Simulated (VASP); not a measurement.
Input of a VASP 6.6.1 run:

Contents of INCAR:

```
ALGO = Normal
EDIFF = 1E-7
ENCUT = 520
GGA = PE
ISIF = 2
ISMEAR = 0
LASPH = True
LCHARG = False
LREAL = False
LWAVE = False
NELM = 80
PREC = Accurate
SIGMA = 0.1
```

Contents of KPOINTS:

```
k-points
0
Gamma
  12 12 12
```

The input POSCAR:

```
Mo                                      
1.0
   -1.5321278404      1.5321278404      1.5321278404
    1.5321278404     -1.5321278404      1.5321278404
    1.5321278404      1.5321278404     -1.5321278404
  Mo            
     1
Direct
     0.0000000000000000    0.0000000000000000    0.0000000000000000
```

Potentials or basis: VASP PAW PBE potentials, release 64 (Mo_sv).

Command:

```sh
$ cat potpaw_PBE.64/Mo_sv/POTCAR > POTCAR
$ mpirun -np 1 vasp_std > vasp.out
```

(1) Predict the pressure.

(2) Estimate the band gap on the k mesh.

Answers

(1) 30.3 GPa.

(2) none (metal or under the smearing width).

Caveat: the pressure on the cell as given is tens of GPa.

Cost: the PBE single point behind this took 5.8 s of wall time on one MPI rank of Intel Xeon 6975P-C (Granite Rapids). The host was shared with other jobs.
